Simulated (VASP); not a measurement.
# CoSi4Ni (R-3m) in VASP: reference runs, part 2 of 2

VASP 6.6.1.

## 3. Single point, PBE, collinear spin, ferromagnetic start (atoms moved at random, drawn with an rms of 0.05 Å)

File INCAR:

```
PREC = Accurate ; ENCUT = 520
EDIFF = 1E-7 ; ISMEAR = -1
SIGMA = 0.05 ; LREAL = False
LASPH = True ; NELM = 150
ALGO = Normal ; ISIF = 2
LWAVE = False ; LCHARG = True
ISPIN = 2 ; MAGMOM = 1 2 0 0 0 0
LORBIT = 11 ; LMAXMIX = 4
GGA = PE ; LELF = True
LVHAR = True ; NBANDS = 30
```

File KPOINTS:

```
Automatic mesh
0
Gamma
  8 8 8
```

File POSCAR:

```
CoSi4Ni
1.0
    1.8852087197      1.0884257618      6.1613418960
   -1.8852087197      1.0884257618      6.1613418960
    0.0000000000     -2.1768515236      6.1613418960
Ni Co Si
1 1 4
Direct
    0.5024080000      0.5055290000      0.4975240000
   -0.0022460000      0.0022960000      0.0047870000
    0.6142640000      0.6261090000      0.6346620000
    0.1242200000      0.1193600000      0.1242470000
    0.8850320000      0.8749690000      0.8730830000
    0.3829970000      0.3722540000      0.3643760000
```

Potentials or basis: VASP PAW PBE potentials, release 64 (Ni, Co, Si).

Started as:

```
$ cat potpaw_PBE.64/Ni/POTCAR potpaw_PBE.64/Co/POTCAR potpaw_PBE.64/Si/POTCAR > POTCAR
$ mpirun -np 1 vasp_std > vasp.out
```

OUTCAR:

```text
PREC = Accurate
   ENCUT = 520
   EDIFF = 1E-7
   ISMEAR = -1
   LREAL = False
   LASPH = True
   NELM = 150
   ISIF = 2
   ISPIN = 2
   LORBIT = 11
   GGA = PE

 ion  position               nearest neighbor table
   1  0.502  0.506  0.498-   3 2.28   5 2.29   4 2.32   5 2.32   5 2.33   4 2.34   4 2.35   6 2.38

   2  0.998  0.002  0.005-   4 2.24   6 2.25   5 2.29   6 2.29   3 2.30   3 2.32   6 2.33   3 2.34

   3  0.614  0.626  0.635-   1 2.28   2 2.30   2 2.32   2 2.34   5 2.59   6 2.60   6 2.64   5 2.65
                             5 2.68   6 2.70
   4  0.124  0.119  0.124-   2 2.24   1 2.32   1 2.34   1 2.35   6 2.64   6 2.65   6 2.69   5 2.71
                             5 2.72   5 2.74
   5  0.885  0.875  0.873-   2 2.29   1 2.29   1 2.32   1 2.33   3 2.59   3 2.65   3 2.68   4 2.71
[... 1788 lines left out ...]
      1.87665      1.07806      6.19114         0.139338      0.143220     -0.523150
     -0.02233     -0.03151     11.55273         0.254637      0.335353      0.603871
      0.00916     -0.00535      2.26631        -0.065934      0.173075      0.290303
      0.01897      0.01506     16.22333        -0.245790     -0.116877     -0.038178
      0.02025      0.02884      6.89840        -0.321182     -0.456053      0.155940
 -----------------------------------------------------------------------------------
    total drift:                               -0.000076     -0.000062     -0.000058

  FREE ENERGIE OF THE ION-ELECTRON SYSTEM (eV)
  ---------------------------------------------------
  free  energy   TOTEN  =       -36.7974587554 eV

  energy  without entropy=      -36.7912908218  energy(sigma->0) =      -36.79437479

 total charge

# of ion       s       p       d       tot
------------------------------------------
    1        0.583   0.826   8.456   9.865
    2        0.548   0.789   7.616   8.953
    3        0.712   0.892   0.000   1.604
    4        0.720   0.874   0.000   1.595
    5        0.718   0.879   0.000   1.597
    6        0.715   0.887   0.000   1.602
--------------------------------------------------
tot          3.996   5.148  16.072  25.216

 magnetization (x)

# of ion       s       p       d       tot
------------------------------------------
    1       -0.000  -0.000  -0.000  -0.000
    2        0.000  -0.000   0.000   0.000
    3       -0.000  -0.000   0.000  -0.000
    4        0.000   0.000   0.000   0.000
    5        0.000   0.000   0.000   0.000
    6       -0.000  -0.000   0.000  -0.000
--------------------------------------------------
tot         -0.000   0.000   0.000   0.000
```

Run time: 29 min. Hardware: 1 thread of Intel Xeon 6975P-C (Granite Rapids), shared host; peak memory 1.1 GiB.

What came out:

| Item | Value |
| --- | --- |
| Free energy | -36.7975 eV |
| Pressure | 5.1 GPa |
| Largest force | 0.736 eV/Å |
| Band gap on the k mesh | none (metal or under the smearing width) |
| Net moment | 0.00 μB per cell |
| Valence electrons inside the program's atomic spheres | Ni 9.87; Co 8.95; Si 1.60, 1.59 |

Forces in eV/Å, atoms in the order of the input:
```
Ni   0.239 -0.079 -0.489
Co   0.139  0.143 -0.523
Si   0.255  0.335  0.604
Si  -0.066  0.173  0.290
Si  -0.246 -0.117 -0.038
Si  -0.321 -0.456  0.156
```

Levels at points of the mesh, in eV from the Fermi level:
Spin up:
```
           k point  band 16  band 17  band 18  band 19  band 20  band 21
(0.00, 0.00, 0.00)     0.51     2.36     2.40     2.43     2.54     2.81
(0.50, 0.00, 0.00)    -2.10    -1.40    -1.23     0.81     1.75     4.32
(0.00, 0.50, 0.00)    -2.07    -1.42    -1.22     0.77     1.70     4.30
(0.00, 0.00, 0.50)    -2.06    -1.42    -1.22     0.74     1.67     4.31
(0.50, 0.50, 0.00)    -1.88    -0.93    -0.76     0.66     2.13     2.23
(0.50, 0.00, 0.50)    -1.89    -1.07    -0.75     0.65     2.14     2.30
(0.00, 0.50, 0.50)    -1.91    -1.13    -0.86     0.65     2.16     2.39
(0.50, 0.50, 0.50)     0.54     0.64     0.76     1.85     1.96     3.08
```
Spin down:
| k point | band 15 | band 16 | band 17 | band 18 | band 19 | band 20 | band 21 | band 22 |
| --- | --- | --- | --- | --- | --- | --- | --- | --- |
| (0.00, 0.00, 0.00) | -0.85 | 0.51 | 2.36 | 2.40 | 2.43 | 2.54 | 2.81 | 2.90 |
| (0.50, 0.00, 0.00) | -2.15 | -2.10 | -1.40 | -1.23 | 0.81 | 1.75 | 4.32 | 4.53 |
| (0.00, 0.50, 0.00) | -2.12 | -2.07 | -1.42 | -1.22 | 0.77 | 1.70 | 4.30 | 4.54 |
| (0.00, 0.00, 0.50) | -2.15 | -2.06 | -1.42 | -1.22 | 0.74 | 1.67 | 4.31 | 4.53 |
| (0.50, 0.50, 0.00) | -2.17 | -1.88 | -0.93 | -0.76 | 0.66 | 2.13 | 2.23 | 2.63 |
| (0.50, 0.00, 0.50) | -2.22 | -1.89 | -1.07 | -0.75 | 0.65 | 2.14 | 2.30 | 2.62 |
| (0.00, 0.50, 0.50) | -2.29 | -1.91 | -1.13 | -0.86 | 0.65 | 2.16 | 2.39 | 2.66 |
| (0.50, 0.50, 0.50) | 0.25 | 0.54 | 0.64 | 0.76 | 1.85 | 1.96 | 3.08 | 3.16 |

Caveat: the starting moments collapsed, and a magnetic state may lie lower.
